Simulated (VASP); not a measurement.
# LiVCuO4 (Imma) in VASP: electric field gradients with LDA+U

Aim: the electric field gradients of LiVCuO4 with LDA+U.

All numbers are computed with VASP 6.6.1; they aren't measurements. Logs are shortened: lines on timing, memory, paths and dates and some standing lists are left out, and cuts for length are marked.

**1. The cell of the first run**

It takes space group Imma (No. 74, orthorhombic). Conventional cell: a = 5.662 Å, b = 5.809 Å, c = 8.758 Å, α = 90.00°, β = 90.00°, γ = 90.00°. Within 2.6 Å of Cu (site symmetry 2/m) lie 6 O at 1.98 to 2.42 Å. V (site symmetry mm2) has 4 O at 1.67 to 1.80 Å within 2.2 Å. Within 2.4 Å of O (site symmetry m) lie 1 V at 1.80 Å and 2 Cu at 1.98 Å and 1 Li at 2.18 Å. O (site symmetry m) has 1 V at 1.67 Å and 2 Li at 2.11 Å within 2.2 Å. Within 2.8 Å of Li (site symmetry 2/m) lie 6 O at 2.11 to 2.18 Å.

**2. Electric field gradients, LDA+U, collinear spin, ferromagnetic start**

File INCAR:

```
PREC = Accurate ; ENCUT = 520
EDIFF = 1E-8 ; ISMEAR = -1
SIGMA = 0.02 ; LREAL = False
LASPH = True ; NELM = 150
ALGO = Normal ; ISIF = 2
LWAVE = False ; LCHARG = False
ISPIN = 2 ; MAGMOM = 0.7 0.7 0 0 0 0 0 0 0 0 0 0 0 0
LORBIT = 11 ; LMAXMIX = 4
LDAU = True ; LDAUTYPE = 2
LDAUL = 2 -1 -1 -1 ; LDAUU = 7.5 0 0 0
LDAUJ = 0 0 0 0 ; LDAUPRINT = 1
LEFG = True ; NBANDS = 68
KPAR = 4
```

File KPOINTS:

```
regular mesh
0
Gamma
  6 6 6
```

File POSCAR:

```
LiVCuO4
1.0
   -2.8310000000      2.9045000000      4.3790000000
    2.8310000000     -2.9045000000      4.3790000000
    2.8310000000      2.9045000000     -4.3790000000
Cu V O Li
2 2 8 2
Direct
    0.0000000000      0.0000000000      0.0000000000
    0.5000000000      0.0000000000      0.5000000000
    0.8641653227      0.6141653227      0.2500000000
    0.1358346773      0.3858346773      0.7500000000
    0.2506802951      0.7640485771      0.0133682821
    0.2506802951      0.2373120130      0.4866317179
    0.7493197049      0.7626879870      0.5133682821
    0.7493197049      0.2359514229      0.9866317179
    0.7403079664      0.7242597738      0.0160481925
    0.2082115813      0.7242597738      0.4839518075
    0.2596920336      0.2757402262      0.9839518075
    0.7917884187      0.2757402262      0.5160481925
    0.5000000000      0.5000000000      0.5000000000
    0.5000000000      0.0000000000      0.0000000000
```

Potentials or basis: VASP PAW LDA potentials, release 64 (Cu, V_sv, O, Li_sv).

On the command line:

```console
$ cat potpaw_LDA.64/Cu/POTCAR potpaw_LDA.64/V_sv/POTCAR potpaw_LDA.64/O/POTCAR potpaw_LDA.64/Li_sv/POTCAR > POTCAR
$ mpirun -np 4 vasp_std > vasp.out
```

OUTCAR:

```text
PREC = Accurate
   ENCUT = 520
   EDIFF = 1E-8
   ISMEAR = -1
   LREAL = False
   LASPH = True
   NELM = 150
   ISIF = 2
   ISPIN = 2
   LORBIT = 11

 ion  position               nearest neighbor table
   1  0.000  0.000  0.000-   6 1.98   7 1.98   5 1.98   8 1.98
   2  0.500  0.000  0.500-   5 1.98   8 1.98   7 1.98   6 1.98
   3  0.864  0.614  0.250-  10 1.67   9 1.67   8 1.80   7 1.80
   4  0.136  0.386  0.750-  12 1.67  11 1.67   5 1.80   6 1.80
   5  0.251  0.764  0.013-   4 1.80   2 1.98   1 1.98  14 2.18
   6  0.251  0.237  0.487-   4 1.80   2 1.98   1 1.98  13 2.18
   7  0.749  0.763  0.513-   3 1.80   2 1.98   1 1.98  13 2.18
   8  0.749  0.236  0.987-   3 1.80   2 1.98   1 1.98  14 2.18
   9  0.740  0.724  0.016-   3 1.67  13 2.11  14 2.11
  10  0.208  0.724  0.484-   3 1.67  14 2.11  13 2.11
  11  0.260  0.276  0.984-   4 1.67  13 2.11  14 2.11
  12  0.792  0.276  0.516-   4 1.67  14 2.11  13 2.11
  13  0.500  0.500  0.500-   9 2.11  11 2.11  12 2.11  10 2.11   7 2.18   6 2.18
  14  0.500  0.000  0.000-  12 2.11  10 2.11  11 2.11   9 2.11   8 2.18   5 2.18

  LATTYP: Found a body centered orthorhombic cell.
 ALAT       =     5.6620000000
 B/A-ratio  =     1.0259625574
 C/A-ratio  =     1.5468032497

  Lattice vectors:

 A1 = (  -2.8310000000,   2.9045000000,   4.3790000000)
 A2 = (   2.8310000000,  -2.9045000000,   4.3790000000)
 A3 = (   2.8310000000,   2.9045000000,  -4.3790000000)

Analysis of symmetry for initial positions (statically):
=====================================================================
 Subroutine PRICEL returns:
 Original cell was already a primitive cell.

 Routine SETGRP: Setting up the symmetry group for a
 body centered orthorhombic supercell.

 Subroutine GETGRP returns: Found  8 space group operations
 (whereof  4 operations were pure point group operations)
 out of a pool of  8 trial point group operations.

The static configuration has the point symmetry C_2h.
 The point group associated with its full space group is D_2h.

Analysis of symmetry for dynamics (positions and initial velocities):
=====================================================================
 Subroutine PRICEL returns:
 Original cell was already a primitive cell.

 Routine SETGRP: Setting up the symmetry group for a
 body centered orthorhombic supercell.

 Subroutine GETGRP returns: Found  8 space group operations
 (whereof  4 operations were pure point group operations)
 out of a pool of  8 trial point group operations.

The dynamic configuration has the point symmetry C_2h.
 The point group associated with its full space group is D_2h.

Analysis of structural, dynamic, and magnetic symmetry:
=====================================================================
 Subroutine PRICEL returns:
 Original cell was already a primitive cell.

 Routine SETGRP: Setting up the symmetry group for a
 body centered orthorhombic supercell.

 Subroutine GETGRP returns: Found  8 space group operations
 (whereof  4 operations were pure point group operations)
 out of a pool of  8 trial point group operations.

The overall configuration has the point symmetry C_2h.
 The point group associated with its full space group is D_2h.

 Subroutine INISYM returns: Found  8 space group operations
 (whereof  4 operations are pure point group operations),
 and found     1 'primitive' translations

----------------------------------------------------------------------------------------

                                     Primitive cell

  volume of cell :     144.0278

  direct lattice vectors                    reciprocal lattice vectors
    -2.831000000  2.904500000  4.379000000     0.000000000  0.172146669  0.114181320
     2.831000000 -2.904500000  4.379000000     0.176616037  0.000000000  0.114181320
     2.831000000  2.904500000 -4.379000000     0.176616037  0.172146669  0.000000000

  length of vectors
     5.968778958  5.968778958  5.968778958     0.206571657  0.210310718  0.246632723

  position of ions in fractional coordinates (direct lattice)
     0.000000000  0.000000000  0.000000000
     0.500000000  0.000000000  0.500000000
     0.864165323  0.614165323  0.250000000
     0.135834677  0.385834677  0.750000000
     0.250680295  0.764048577  0.013368282
     0.250680295  0.237312013  0.486631718
     0.749319705  0.762687987  0.513368282
     0.749319705  0.235951423  0.986631718
     0.740307966  0.724259774  0.016048193
     0.208211581  0.724259774  0.483951807
     0.259692034  0.275740226  0.983951807
     0.791788419  0.275740226  0.516048193
[... 213 lines left out ...]
 fundamental gap:      1.8598561925
 Fermi energy:         3.1884800553

 spin component 1

 k-point     1 :       0.0000    0.0000    0.0000
  band No.  band energies     occupation
      1     -60.6045      1.00000
      2     -60.6022      1.00000
      3     -39.2657      1.00000
      4     -39.2464      1.00000
      5     -35.0786      1.00000
      6     -35.0653      1.00000
[... 3161 lines left out ...]
     62       7.8269      0.00000
     63      10.6825      0.00000

 [... further k-points ...]

 [bands above 63 left out]

------------------------ aborting loop because EDIFF is reached ----------------------------------------

  FORCE on cell =-STRESS in cart. coord.  units (eV):
  Direction    XX          YY          ZZ          XY          YZ          ZX
  --------------------------------------------------------------------------------------
  -------------------------------------------------------------------------------------
  Total       -8.4516301     -8.3222692     -6.0068396      0.0000000     -0.0000000      0.0000000
  in kB      -94.0166728    -92.5776508    -66.8206089      0.0000000     -0.0000000      0.0000000
  external PRESSURE =     -84.4716442 kB  Pullay stress =       0.0000000 kB

 VOLUME and BASIS-vectors are now :
 -----------------------------------------------------------------------------
  energy-cutoff  :      520.00
  volume of cell :      144.03
      direct lattice vectors                 reciprocal lattice vectors
    -2.831000000  2.904500000  4.379000000     0.000000000  0.172146669  0.114181320
     2.831000000 -2.904500000  4.379000000     0.176616037  0.000000000  0.114181320
     2.831000000  2.904500000 -4.379000000     0.176616037  0.172146669  0.000000000

 POSITION                                       TOTAL-FORCE (eV/Angst)
 -----------------------------------------------------------------------------------
      0.00000      0.00000      0.00000        -0.000000     -0.000000     -0.000000
      0.00000      2.90450      0.00000        -0.000000     -0.000000     -0.000000
     -0.00000      1.45225      5.37886        -0.000000     -0.000000     -0.281857
      2.83100      1.45225     -0.99986        -0.000000      0.000000      0.281857
      1.49119     -1.45225      4.38496         0.466395      0.000000     -0.090945
      1.33981      1.45225      0.00596        -0.466395     -0.000000     -0.090945
      1.49119      1.45225      4.37304         0.466395     -0.000000      0.090945
      1.33981      4.35675     -0.00596        -0.466395     -0.000000      0.090945
     -0.00000      0.09322      6.34307        -0.000000     -0.108884      0.238186
      2.83100     -0.09322      1.96407        -0.000000      0.108884      0.238186
      2.83100      2.81128     -1.96407        -0.000000      0.108884     -0.238186
      0.00000      2.99772      2.41493        -0.000000     -0.108884     -0.238186
      1.41550      1.45225      2.18950        -0.000000     -0.000000     -0.000000
     -1.41550      1.45225      2.18950        -0.000000     -0.000000     -0.000000
 -----------------------------------------------------------------------------------
    total drift:                               -0.000000      0.000000     -0.000000

  FREE ENERGIE OF THE ION-ELECTRON SYSTEM (eV)
  ---------------------------------------------------
  free  energy   TOTEN  =      -101.2387314135 eV

  energy  without entropy=     -101.2387314135  energy(sigma->0) =     -101.23873141

 Electric field gradients (V/A^2)
---------------------------------------------------------------------
 ion       V_xx      V_yy      V_zz      V_xy      V_xz      V_yz
---------------------------------------------------------------------
   1     106.090    94.279  -200.370     0.002     0.001   -13.490
   2     106.090    94.279  -200.370     0.003     0.002    13.493
   3      11.510   -18.519     7.009    -0.000     0.000     0.000
   4      11.510   -18.519     7.009    -0.000     0.000     0.000
   5      23.463     4.091   -27.554     0.001    20.183     0.002
   6      23.464     4.090   -27.554     0.002   -20.181     0.002
   7      23.464     4.090   -27.554     0.002   -20.181     0.002
   8      23.463     4.091   -27.554     0.001    20.183     0.002
   9       2.778     4.715    -7.493     0.000     0.000   -11.678
  10       2.778     4.714    -7.492    -0.000     0.000    11.681
  11       2.778     4.715    -7.493     0.000     0.000   -11.678
  12       2.778     4.714    -7.492    -0.000     0.000    11.681
  13       0.548    -0.535    -0.014     0.006     0.805     0.004
  14       0.547    -0.533    -0.013     0.007    -0.796     0.006
---------------------------------------------------------------------

 Electric field gradients after diagonalization (V/A^2)
 (convention: |V_zz| > |V_xx| > |V_yy|)
----------------------------------------------------------------------
 ion       V_xx      V_yy      V_zz     asymmetry (V_yy - V_xx)/ V_zz
----------------------------------------------------------------------
   1     106.090    94.896  -200.986       0.056
   2     106.090    94.896  -200.986       0.056
   3      11.510     7.009   -18.519       0.243
   4      11.510     7.009   -18.519       0.243
   5      30.482     4.091   -34.573       0.763
   6      30.481     4.090   -34.572       0.763
   7      30.481     4.090   -34.572       0.763
   8      30.482     4.091   -34.573       0.763
   9      11.788     2.778   -14.566       0.619
  10      11.790     2.778   -14.569       0.619
  11      11.788     2.778   -14.566       0.619
  12      11.790     2.778   -14.569       0.619
  13      -0.586    -0.535     1.120       0.045
  14      -0.579    -0.532     1.111       0.043
----------------------------------------------------------------------

           NMR quadrupolar parameters

 Cq : quadrupolar parameter    Cq=e*Q*V_zz/h
 eta: asymmetry parameters     (V_yy - V_xx)/ V_zz
 Q  : nuclear electric quadrupole moment in mb (millibarn)
----------------------------------------------------------------------
 ion       Cq(MHz)       eta       Q (mb)
----------------------------------------------------------------------
   1      -0.486       0.056       1.000
   2      -0.486       0.056       1.000
   3      -0.045       0.243       1.000
   4      -0.045       0.243       1.000
   5      -0.084       0.763       1.000
   6      -0.084       0.763       1.000
   7      -0.084       0.763       1.000
   8      -0.084       0.763       1.000
   9      -0.035       0.619       1.000
  10      -0.035       0.619       1.000
  11      -0.035       0.619       1.000
  12      -0.035       0.619       1.000
  13       0.003       0.045       1.000
  14       0.003       0.043       1.000
----------------------------------------------------------------------

 total charge

# of ion       s       p       d       tot
------------------------------------------
    1        0.343   0.377   9.154   9.874
    2        0.343   0.377   9.154   9.874
    3        2.405   6.429   3.287  12.122
    4        2.405   6.429   3.287  12.122
    5        1.551   3.447   0.000   4.998
    6        1.551   3.447   0.000   4.998
    7        1.551   3.447   0.000   4.998
    8        1.551   3.447   0.000   4.998
    9        1.573   3.412   0.000   4.986
   10        1.573   3.412   0.000   4.986
   11        1.573   3.412   0.000   4.986
   12        1.573   3.412   0.000   4.986
   13        2.012   0.059   0.000   2.071
   14        2.012   0.059   0.000   2.071
--------------------------------------------------
tot         22.016  41.169  24.881  88.066

 magnetization (x)

# of ion       s       p       d       tot
------------------------------------------
    1       -0.001   0.000   0.722   0.721
    2       -0.001   0.000   0.722   0.721
    3        0.001   0.004   0.017   0.022
    4        0.001   0.004   0.017   0.022
    5        0.007   0.090   0.000   0.097
    6        0.007   0.090   0.000   0.097
    7        0.007   0.090   0.000   0.097
    8        0.007   0.090   0.000   0.097
    9        0.000   0.014   0.000   0.014
   10        0.000   0.014   0.000   0.014
   11        0.000   0.014   0.000   0.014
   12        0.000   0.014   0.000   0.014
   13       -0.000   0.000   0.000   0.000
   14       -0.000   0.000   0.000   0.000
--------------------------------------------------
tot          0.028   0.425   1.478   1.931
```

Run time: 8.2 min. Hardware: 4 MPI ranks of Intel Xeon Platinum 8259CL at 2.50GHz (Skylake/Cascade Lake), shared host; peak memory 0.73 GiB.

What came out:

```
Free energy                                           : -101.2387 eV
Largest force                                         : 0.475 eV/Å
Band gap on the k mesh                                : 1.86 eV, indirect (least direct gap 2.08 eV)
Net moment                                            : 2.00 μB per cell
Site moments                                          : Cu +0.72; V +0.02; O +0.10, +0.01; Li +0.00 μB
Valence electrons inside the program's atomic spheres : Cu 9.87; V 12.12; O 5.00, 4.99; Li 2.07
```

Forces on the atoms (eV/Å):
```
Cu   0.000  0.000  0.000
Cu   0.000  0.000  0.000
V    0.000  0.000 -0.282
V    0.000  0.000  0.282
O    0.466  0.000 -0.091
O   -0.466  0.000 -0.091
O    0.466  0.000  0.091
O   -0.466  0.000  0.091
O    0.000 -0.109  0.238
O    0.000  0.109  0.238
O    0.000  0.109 -0.238
O    0.000 -0.109 -0.238
Li   0.000  0.000  0.000
Li   0.000  0.000  0.000
```

Electric field gradients, principal values (V/Å²):
| atom | least | middle | greatest (by size) |
| --- | --- | --- | --- |
| 1 Cu | 94.896 | 106.090 | -200.986 |
| 2 Cu | 94.896 | 106.090 | -200.986 |
| 3 V | 7.009 | 11.510 | -18.519 |
| 4 V | 7.009 | 11.510 | -18.519 |
| 5 O | 4.091 | 30.482 | -34.573 |
| 6 O | 4.090 | 30.481 | -34.572 |
| 7 O | 4.090 | 30.481 | -34.572 |
| 8 O | 4.091 | 30.482 | -34.573 |
| 9 O | 2.778 | 11.788 | -14.566 |
| 10 O | 2.778 | 11.790 | -14.569 |
| 11 O | 2.778 | 11.788 | -14.566 |
| 12 O | 2.778 | 11.790 | -14.569 |
| 13 Li | -0.535 | -0.586 | 1.120 |
| 14 Li | -0.532 | -0.579 | 1.111 |

Eigenvalues of the final occupation matrices:
```csv
site,spin,trace,eigenvalues
site 1 d,1,4.95,0.98 0.98 0.98 0.99 1.03
site 1 d,2,4.23,0.31 0.97 0.98 0.98 0.99
site 2 d,1,4.95,0.98 0.98 0.98 0.99 1.03
site 2 d,2,4.23,0.31 0.97 0.98 0.98 0.99
```

Caveat: the cutoff is under 1.25 times the usual one of these potentials, so pressure, stress and relaxed cells hold a basis-set (Pulay) error; without QUAD_EFG the Cq values of the log hold for a quadrupole moment of 1 mb, not for the nuclei. The state reached can hang on the start; a lower one may exist.
